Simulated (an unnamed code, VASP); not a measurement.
# CsBr in two plane-wave programs

Aim: how closely do two programs agree when they are given the same cell, functional and k mesh? The cell is taken from a series of VASP runs on this material, whose earlier steps may have relaxed, scaled or displaced it; both programs get it as it stands.

Method: plane waves, with VASP 6.6.1 beside it; relaxation of cell and atoms at r2SCAN, in the unnamed code.

## (1) Starting point

Symmetry: Pm-3m, No. 221, cubic system. Conventional cell: a = 4.328 Å, b = 4.328 Å, c = 4.328 Å, α = 90.00°, β = 90.00°, γ = 90.00°. Cs has 8 Br at 3.75 Å nearest. Br has 8 Cs at 3.75 Å nearest. Farther neighbours and most contacts between anions are not listed.

Structure file:

```
Cs Br
1.0
     4.32844    0.00000    0.00000
     0.00000    4.32844    0.00000
     0.00000    0.00000    4.32844
Cs Br
1 1
Cartesian
  0.0000 0.0000 0.0000
  2.1642 2.1642 2.1642
```

## (2) VASP: relaxation of cell and atoms, r2SCAN

The relaxed volume is the usual yardstick between codes: its relative difference is about their pressure difference at one cell divided by the bulk modulus.

Lines of VASP's logs that name or quote its potential files are left out.

The input, INCAR:

```
SYSTEM = CsBr
PREC = Accurate
ENCUT = 450
EDIFF = 1E-06
NELM = 100
ISMEAR = 0
SIGMA = 0.03
LREAL = .FALSE.
ALGO = Normal
METAGGA = R2SCAN
LASPH = .TRUE.
NBANDS = 14
LORBIT = 11
LWAVE = .FALSE.
LCHARG = .FALSE.
KPAR = 4
IBRION = 2
NSW = 50
ISIF = 3
EDIFFG = -0.006
```

The input, POSCAR:

```
CsBr
1.0
    4.3284384035      0.0000000000      0.0000000000
    0.0000000000      4.3284384035      0.0000000000
    0.0000000000      0.0000000000      4.3284384035
Cs Br
1 1
Direct
    0.0000000000      0.0000000000      0.0000000000
    0.5000000000      0.5000000000      0.5000000000
```

The input, KPOINTS:

```
Automatic mesh
0
Gamma
6 6 6
0 0 0
```

The projector-augmented-wave data sets are Cs_sv and Br (PBE family, release 64).

Command:

```console
$ mpirun -np 4 vasp_std
```

Numbers of over 12 decimals in the logs are rounded to 6 here.

The log of the run:

```text
[banner, memory and clock lines left out]
running    4 mpi-ranks, on    1 nodes
 distrk:  each k-point on    1 cores,    4 groups
 distr:  one band on    1 cores,    1 groups

 POSCAR found type information on POSCAR CsBr
 POSCAR found :  2 types and       2 ions
|                                                                             |
|               ----> ADVICE to this user running VASP <----                  |
|                                                                             |
|     You enforced a specific xc type in the INCAR file but a different       |
|     [... a line on the potential file left out ...]
|     I HOPE YOU KNOW WHAT YOU ARE DOING!                                     |
|                                                                             |

 LDA part: xc-table for (None), standard interpolation
 POSCAR, INCAR and KPOINTS ok, starting setup
 FFT: planning ... GRIDC
 FFT: planning ... GRID_SOFT
 FFT: planning ... GRID
 WAVECAR not read
 entering main loop
       N       E                     dE             d eps       ncg     rms          rms(c)
DAV:   1     0.499918260332E+02    0.49992E+02   -0.62041E+03   560   0.884E+02
DAV:   2    -0.383808452921E+02   -0.88373E+02   -0.81547E+02   790   0.158E+02
DAV:   3    -0.458700969005E+02   -0.74893E+01   -0.74520E+01   776   0.507E+01
DAV:   4    -0.459400041707E+02   -0.69907E-01   -0.69902E-01   614   0.577E+00
DAV:   5    -0.459403990884E+02   -0.39492E-03   -0.39491E-03   722   0.447E-01    0.173E+00
DAV:   6    -0.423781293260E+02    0.35623E+01   -0.57091E-01   650   0.598E+00    0.135E+00
DAV:   7    -0.423188843153E+02    0.59245E-01   -0.34215E-01   704   0.323E+00    0.727E-01
DAV:   8    -0.423238116406E+02   -0.49273E-02   -0.40691E-02   662   0.125E+00    0.340E-01
DAV:   9    -0.423242365114E+02   -0.42487E-03   -0.85030E-03   620   0.750E-01    0.109E-01
DAV:  10    -0.423244813706E+02   -0.24486E-03   -0.27852E-03   692   0.288E-01    0.693E-02
DAV:  11    -0.423243975932E+02    0.83777E-04   -0.41951E-04   698   0.136E-01    0.767E-03
DAV:  12    -0.423243982063E+02   -0.61312E-06   -0.17483E-05   608   0.294E-02    0.334E-03
DAV:  13    -0.423243984620E+02   -0.25564E-06   -0.96478E-07   472   0.778E-03
   1 F= -.42324398E+02 E0= -.42324398E+02  d E =-.423244E+02
 curvature:   0.00 expect dE= 0.000E+00 dE for cont linesearch  0.000E+00
 trial: gam= 0.00000 g(F)=  0.000E+00 g(S)=  0.253E-04 ort = 0.000E+00 (trialstep = 0.100E+01)
 search vector abs. value=  0.253E-04
 bond charge predicted
       N       E                     dE             d eps       ncg     rms          rms(c)
DAV:   1    -0.423245339872E+02   -0.13578E-03   -0.26785E-03   614   0.307E-01    0.543E-02
DAV:   2    -0.423244359105E+02    0.98077E-04   -0.12264E-04   572   0.689E-02    0.245E-02
DAV:   3    -0.423244110794E+02    0.24831E-04   -0.74738E-05   602   0.507E-02    0.862E-03
DAV:   4    -0.423244137014E+02   -0.26221E-05   -0.18197E-06   674   0.910E-03    0.307E-03
DAV:   5    -0.423244145100E+02   -0.80860E-06   -0.19718E-07   304   0.303E-03
   2 F= -.42324415E+02 E0= -.42324415E+02  d E =-.160481E-04
 trial-energy change:   -0.000016  1 .order   -0.000017   -0.000025   -0.000008
 step:   1.4679(harm=  1.4679)  dis= 0.00000  next Energy=   -42.324417 (dE=-0.186E-04)
 reached required accuracy - stopping structural energy minimisation
```

From OUTCAR (step 2):

```text
ion  position               nearest neighbor table
   1  0.000  0.000  0.000-
   2  0.500  0.500  0.500-

  LATTYP: Found a simple cubic cell.
 ALAT       =     4.3284384035

 Subroutine GETGRP returns: Found 48 space group operations
 (whereof 48 operations were pure point group operations)

The static configuration has the point symmetry O_h .

 Found     20 irreducible k-points:

   k-points           NKPTS =     20   k-points in BZ     NKDIM =     20   number of bands    NBANDS=     14

   dimension x,y,z NGX =    30 NGY =   30 NGZ =   30
   dimension x,y,z NGXF=    60 NGYF=   60 NGZF=   60

   ENCUT  =  450.0 eV  33.07 Ry    5.75 a.u.   7.49  7.49  7.49*2*pi/ulx,y,z

   NELECT =      16.0000    total number of electrons

 k-points in reciprocal lattice and weights: Automatic mesh
   0.00000000  0.00000000  0.00000000       0.005
   0.16666667  0.00000000  0.00000000       0.028
   0.33333333  0.00000000  0.00000000       0.028
   0.50000000  0.00000000  0.00000000       0.014
   0.16666667  0.16666667  0.00000000       0.056
   0.33333333  0.16666667  0.00000000       0.111
   0.50000000  0.16666667  0.00000000       0.056
   0.33333333  0.33333333  0.00000000       0.056
   0.50000000  0.33333333  0.00000000       0.056
[...]
0.50000000  0.50000000  0.33333333       0.028
   0.50000000  0.50000000  0.50000000       0.005

 average (electrostatic) potential at core
       1 -55.4734       2 -68.4002

 E-fermi :  -0.6015

 k-point     1 :       0.0000    0.0000    0.0000
  band No.  band energies     occupation
    ...
      4      -7.3733      2.00000
      5      -7.3733      2.00000
      6      -0.8034      2.00000
      7      -0.8034      2.00000
      8      -0.8034      2.00000
      9       4.3677      0.00000
     10       4.6295      0.00000
     11       4.6295      0.00000
     12       8.9371      0.00000
     13       8.9371      0.00000
    ...

 k-point     2 :       0.1667    0.0000    0.0000
  band No.  band energies     occupation
    ...
      4      -7.3496      2.00000
      5      -7.3496      2.00000
      6      -1.1780      2.00000
      7      -0.8484      2.00000
      8      -0.8484      2.00000
      9       4.8072      0.00000
     10       4.9944      0.00000
     11       5.2293      0.00000
     12       8.7868      0.00000
     13       8.7868      0.00000
    ...

 k-point     3 :       0.3333    0.0000    0.0000
  band No.  band energies     occupation
    ...
      4      -7.3011      2.00000
      5      -7.3011      2.00000
      6      -1.7858      2.00000
      7      -0.9415      2.00000
      8      -0.9415      2.00000
      9       5.2749      0.00000
     10       6.2847      0.00000
     11       6.6285      0.00000
     12       8.6528      0.00000
     13       8.6528      0.00000
    ...

  Total       -0.0059578     -0.0059578     -0.0059578     -0.0000000      0.0000000     -0.0000000
  in kB       -0.1178665     -0.1178665     -0.1178665     -0.0000000      0.0000000     -0.0000000
  external PRESSURE =      -0.1178665 kB  Pullay stress =       0.0000000 kB

  energy-cutoff  :      450.00
  volume of cell :       80.99
      direct lattice vectors                 reciprocal lattice vectors
     4.326486901  0.000000000 -0.000000000     0.231134411  0.000000000  0.000000000
    -0.000000000  4.326486901  0.000000000    -0.000000000  0.231134411  0.000000000
    -0.000000000 -0.000000000  4.326486901     0.000000000 -0.000000000  0.231134411

 POSITION                                       TOTAL-FORCE (eV/Angst)
 -----------------------------------------------------------------------------------
      0.00000      0.00000      0.00000         0.000000      0.000000      0.000000
      2.16324      2.16324      2.16324        -0.000000     -0.000000      0.000000
 -----------------------------------------------------------------------------------
    total drift:                                0.000000      0.000000     -0.000000

  FREE ENERGIE OF THE ION-ELECTRON SYSTEM (eV)
  ---------------------------------------------------
  free  energy   TOTEN  =       -42.3244145100 eV

  energy  without entropy=      -42.3244145100  energy(sigma->0) =      -42.32441451

 reached required accuracy - stopping structural energy minimisation

 total charge
# of ion       s       p       d       tot
------------------------------------------
    1        1.855   4.716   0.026   6.597
    2        1.595   3.322   0.002   4.919
--------------------------------------------------
tot          3.450   8.039   0.027  11.516

[... 3 further parts left out ...]
```

CONTCAR:

```
CsBr
   1.00000000000000
     4.3264869007948308    0.0000000000000000   -0.0000000000000000
    -0.0000000000000000    4.3264869007948308    0.0000000000000000
    -0.0000000000000000   -0.0000000000000000    4.3264869007948308
  Cs              Br
     1     1
Direct
     0.0000000000000000    0.0000000000000000    0.0000000000000000
     0.5000000000000000    0.5000000000000000    0.5000000000000000
```

The PAW data sets were made with PBE, which is usual practice but a small mismatch for other functionals.

## (3) the unnamed code: relaxation of cell and atoms, r2SCAN

The unnamed code runs on its default PAW (the set named soft_2) files.

The same cell, functional, mesh and smearing now go to the unnamed code, which takes its cutoff from its data sets.

The input, input.yaml:

```yaml
crystal:
  lattice:
    - [4.3284384035, 0.0, 0.0]
    - [0.0, 4.3284384035, 0.0]
    - [0.0, 0.0, 4.3284384035]
  atoms:
    - { symbol: Cs, position: [0.0, 0.0, 0.0] }
    - { symbol: Br, position: [0.5, 0.5, 0.5] }
hamiltonian:
  xc: r2scan
  pseudopotentials: { kind: paw }
kpoints:
  mp_grid: { grid: [6, 6, 6] }
scf:
  occupations: { method: gaussian, width: 0.03 }
relax:
  f_tol: 0.01
  max_steps: 60
  cell: { stress_tol: 0.05 }
output:
  forces: true
  stress: true
  write_density: true
  write_potential: true
  elf: true
  volumetric_format: npy
```

Command:

```console
$ dft run input.yaml --threads 4 --pin off --max-ram 9216MiB --backend cpu --events-out ev --progress --plain --runs-dir out
```

The log of the run:

```text
Engine: dft, x86_64-unknown-linux-gnu
Pseudopotentials: kind: paw
Pseudopotential: Cs, paw, valence charge 9, recommended cutoff 500 eV (meta_gga), Cs.paw
Pseudopotential: Br, paw, valence charge 7, recommended cutoff 500 eV (meta_gga), Br.paw
Functional definition: r2SCAN
  parameter k0 = 0.174
  parameter k1 = 0.065
  parameter a1 = 4.9479
  exchange = r2scan_x(k0 = k0, k1 = k1, a1 = a1)
  correlation = r2scan_c
Crystal: 2 atoms, lattice volume = 81.095 Å³
Basis set: ecut = 500 eV, 2103 PW (Γ), exchange–correlation on 128×128×128 points (64 copies of the dense FFT grid, shifted against one another)
Bands: 12, of which v1, the nominal top of the filled ones, is band 8 counted from 1 (7 counted from 0)
Symmetry: 48 space group operations
Space group: Pm-3m (ITA 221), of the structure as read, at distance tolerance 4.3e-5 Å
k-points: 20 of 216
Non-local potential: Cs, projectors of the file, l = 0: 3, l = 1: 2, l = 2: 2, l = 3: 2
Non-local potential: Br, projectors of the file, l = 0: 2, l = 1: 2, l = 2: 2
PAW form: soft (Blöchl's): semilocal exchange-correlation on the pseudo side does not see the compensation charge
PAW frozen core: Cs, regenerated for the run's functional (the file was generated under x = pbe(κ = 0.804, μ = 0.219515), c = pbe(β = 0.066725))
PAW frozen core: Br, regenerated for the run's functional (the file was generated under x = pbe(κ = 0.804, μ = 0.219515), c = pbe(β = 0.066725))
PAW one-centre angular grid: Cs, 302 points (default); XC on 160 Gauss nodes
PAW one-centre angular grid: Br, 302 points (default); XC on 160 Gauss nodes
Initial density: superposition of atomic densities (neutral atoms: chi_scale 0, normalization atom), corrected by the library's trained network
Initial wavefunctions: pseudopotential atomic-orbital guess
Functional: x = r2scan, c = r2scan; τ floored in thin density (d = 2e-4 eV/Å³)
SCF iter   1: F=—  HF=-8482.823161 eV  |F-HF|=—  |Δ(HF+E_count)|=         —  Δρ=2.65e-3  dr2=9.13e-3  dr2_τ=2.30e-3  ethr=1.77e-3  ⟨swp⟩=8.4  Hψ=1776  notcnv=0
preconditioner: auto → Resta (q_TF=auto, 2.082 Å⁻¹)  ε∞=2.5  [insulator: Δε(μ)=5.274 eV  Ē_g=12.490 eV  σ=0.030 eV  W_gap=1.00  n_scr=18 (ndim 8)  ℏωp=15.4 eV  f_vac=0.000  D(μ)=0.00/eV (n_scr^D=0)  ε∞_Penn≈2.5]
SCF iter   2: F=—  HF=-8482.837228 eV  |F-HF|=—  |Δ(HF+E_count)|=   1.41e-2  Δρ=1.22e-3  dr2=1.89e-3  dr2_τ=9.54e-5  ethr=5.71e-5  ⟨swp⟩=2.7  Hψ=644  notcnv=0
SCF iter   3: F=—  HF=-8482.836599 eV  |F-HF|=—  |Δ(HF+E_count)|=   6.29e-4  Δρ=2.50e-4  dr2=4.04e-5  dr2_τ=5.57e-6  ethr=1.18e-5  ⟨swp⟩=2.1  Hψ=469  notcnv=0
SCF iter   4: F=—  HF=-8482.836635 eV  |F-HF|=—  |Δ(HF+E_count)|=   3.58e-5  Δρ=4.27e-5  dr2=1.60e-6  dr2_τ=2.93e-7  ethr=2.53e-7  ⟨swp⟩=2.0  Hψ=394  notcnv=0
iter 5 did not close the SCF: its close was put off for the readings that it lacked (scf_convergence_deferred on its scf_iter line)
SCF iter   5: F=-8482.836638 eV  HF=-8482.836638 eV  |F-HF|=7.62e-10  |Δ(HF+E_count)|=   2.95e-6  Δρ=5.95e-6  dr2=3.14e-8  dr2_τ=7.27e-9  ethr=1.00e-8  ⟨swp⟩=2.0  Hψ=381  notcnv=0
SCF iter   6: F=-8482.836638 eV  HF=-8482.836638 eV  |F-HF|=2.24e-9  |Δ(HF+E_count)|=   8.51e-9  Δρ=2.10e-6  dr2=4.99e-9  dr2_τ=1.01e-9  ethr=1.96e-10  ⟨swp⟩=6.5  Hψ=1528  notcnv=0
SCF 1 converged in 6 iterations: F = -8482.836638 eV  dr2 = 4.99e-9
  greatest PAW one-centre occupation: 0.913 electrons in one spin orbital (limit 2), on the Cs atom at site 0 (counted from 0), in its partial waves of l = 0
relax step   1: F+E_penalty+E_count = -8482.83663776 eV  Δ(F+E_penalty+E_count) = +0.000e0 eV  max|allowed force component| = 5.423e-31 eV/Å  Δτ_max = 0.0000 Å  P = -0.050 GPa  Ω = 81.095 Å³  (6 SCF iters, dr2 threshold 1.00e-7 eV, accepted)
[...]
relax step   2: F+E_penalty+E_count = -8482.83667215 eV  Δ(F+E_penalty+E_count) = -3.439e-5 eV  max|allowed force component| = 8.875e-31 eV/Å  Δτ_max = 0.0000 Å  P = -0.030 GPa  Ω = 80.986 Å³  energy of the carried Pulay correction = +7.370e-6 eV  (4 SCF iters, dr2 threshold 6.26e-9 eV, accepted)
[...]
relax step   3: F+E_penalty+E_count = -8482.83666271 eV  Δ(F+E_penalty+E_count) = +9.437e-6 eV  max|allowed force component| = 8.546e-31 eV/Å  Δτ_max = 0.0000 Å  P = -0.030 GPa  Ω = 80.986 Å³  stress off target by 2.97e-2 GPa  SCF on the basis re-selected at this cell (its energy is not comparable with the rows above)  (4 SCF iters)
basis re-selected at this cell: Δ(F+E_penalty+E_count) = +9.437e-6 eV, ΔP = +0.000 GPa vs the last step (what re-selecting the basis moved, of the pressure what is left beyond the Pulay correction that the steps carried, after the strain that the cell walked since its last selection, with what the two solves' SCF thresholds leave and, on support functions, any second-order correction that the steps lacked; it is no m [...]
SCF converged after 4 iterations
Free energy (F): -8482.836663 eV
Harris-Foulkes:  -8482.836663 eV  (|F-HF|=7.28e-12)
Internal energy: -8482.836663 eV  (E = F + TS)
E sigma→0 (E₀):  -8482.836663 eV
Fermi energy:    5.093453 eV
--- Per-component energies (eV) ---
  E_band       = -69.406994
  E_kinetic    = 277.353109
  E_local      = -424.240509  (includes V_loc(G=0)·N_el)
  E_nonlocal   = 99.032697
  E_hartree    = 125.192787
  E_xc         = -414.709818
  E_vxc        = -254.143561  (∫ρ·V_xc dr)
  E_paw        = -7363.398973  (= ΣΔE_a)
  E_vpaw       = -30.324392  (= ΣTr[D̂ρ^β])
  E_aug_tail   = -0.000000  (compensation charges beyond the density's cutoff)
  E_vtau       = 12.530064  (kinetic-family band-sum trace: ∫τ·v_τ [+ j·A + Jᵃ·Aᵃ] dr)
  E_ewald      = -781.957640
  E_core_change = -0.108314  (= ΣΔE_core)
  E_smearing   = -0.000000  (= −TS)
  E_closure    = 0.000000  (closes the sum)
  Σ components = -8482.836663   (vs F -8482.836663, Δ=0.00e0)
--- Forces (eV/Å), atoms counted from 1 ---
  atom   1  Cs    -0.00000000    -0.00000000    -0.00000000
  atom   2  Br     0.00000000     0.00000000    -0.00000000
  max |Σ_I F_I| component: 1.45e-30 eV/Å
--- Stress (GPa, compression-positive) ---
       -0.029671      -0.000000       0.000000
       -0.000000      -0.029671      -0.000000
        0.000000      -0.000000      -0.029671
  P = ⅓ Tr σ = -0.0297 GPa (-0.297 kbar)
--- Band table (eV; the first three rows and the last of 20) ---
  k-point 0: bands = [... 4 lower, -4.0650, 2.4991, 2.4991, 2.4991, 7.6839, 7.9375, 7.9375, 12.2591]
  k-point 1: bands = [... 4 lower, -4.0413, 2.1256, 2.4549, 2.4549, 8.1131, 8.3100, 8.5315, 12.0904]
  k-point 2: bands = [... 4 lower, -3.9928, 1.5194, 2.3637, 2.3637, 8.5787, 9.5973, 9.9287, 11.9558]
  k-point 19: bands = [... 4 lower, -4.4448, 1.3937, 1.3937, 1.3937, 11.3889, 11.3889, 11.3889, 12.2305]
--- Relaxed structure (2 steps of the walk, 2 accepted, 1 SCFs on fresh bases) ---
  F+E_penalty+E_count = -8482.83666271 eV   max|allowed force component| = 8.546e-31 eV/Å   (the final SCF, on the basis selected at the relaxed cell)
  cell:  # Å, volume = 80.9863 Å³
    - [4.326505, 0, 0]
    - [0, 4.326505, 0]
    - [0.0, 0, 4.326505]
  atoms:
    - { symbol: Cs, position: [0, 0, 0] }
    - { symbol: Br, position: [0.5, 0.5, 0.5] }
```

Run time: 2 s. Hardware: 4 threads of Intel Xeon Platinum 8488C (Sapphire Rapids), shared host; peak memory 0.56 GiB; 6.9 s of CPU time.

## (4) Differences

Known differences besides the potentials themselves: VASP keeps PBE cores, the unnamed code makes them for the functional; both relaxations stop at a tolerance, which leaves soft axes loose, and VASP keeps its plane-wave basis; the cutoff is 500 eV in the unnamed code and 450 eV in VASP; the unnamed code adds a Pulay correction to the stress that steers its cell, VASP none. Total energies have different zeros and are not compared.

Compared:

```
                                         quantity  unnamed  VASP  difference
                                      volume (Å³)   80.99  80.99     +0.00 %
edge a after relaxation, in the typed setting (Å)   4.327  4.327     +0.00 %
```

The walks stopped with -0.03 GPa left in the unnamed code and -0.01 GPa in VASP; each walk ends within a tolerance, so the volume difference is uncertain by about these residues over the bulk modulus, most in soft cells.

## (5) Outcome

| Item | Value |
| --- | --- |
| difference in volume (relaxation of cell and atoms, r2SCAN) | 0.0012 % |

What this shows: The difference in volume is 0.0012 % (relaxation of cell and atoms, r2SCAN), within the 1.2 % picked in this series as the mark of a large difference, as far as the stopping tolerances let one tell. 1 further run of this series is not shown here. How closely two codes agree says nothing of how well the functional describes the real material.

[Lines on the potential files, build, host, timing and source positions are cut from VASP's logs without a mark.]

[Logs are printed without paths, hosts, clocks, repeated set-up lines and the standing remarks that a program may print on its own settings, such as how far it seeks lower states.]

[Hosts, paths, dates, database ids (printed as entryN), source tags and the programs' standing remarks are cut or masked in the printed files.]
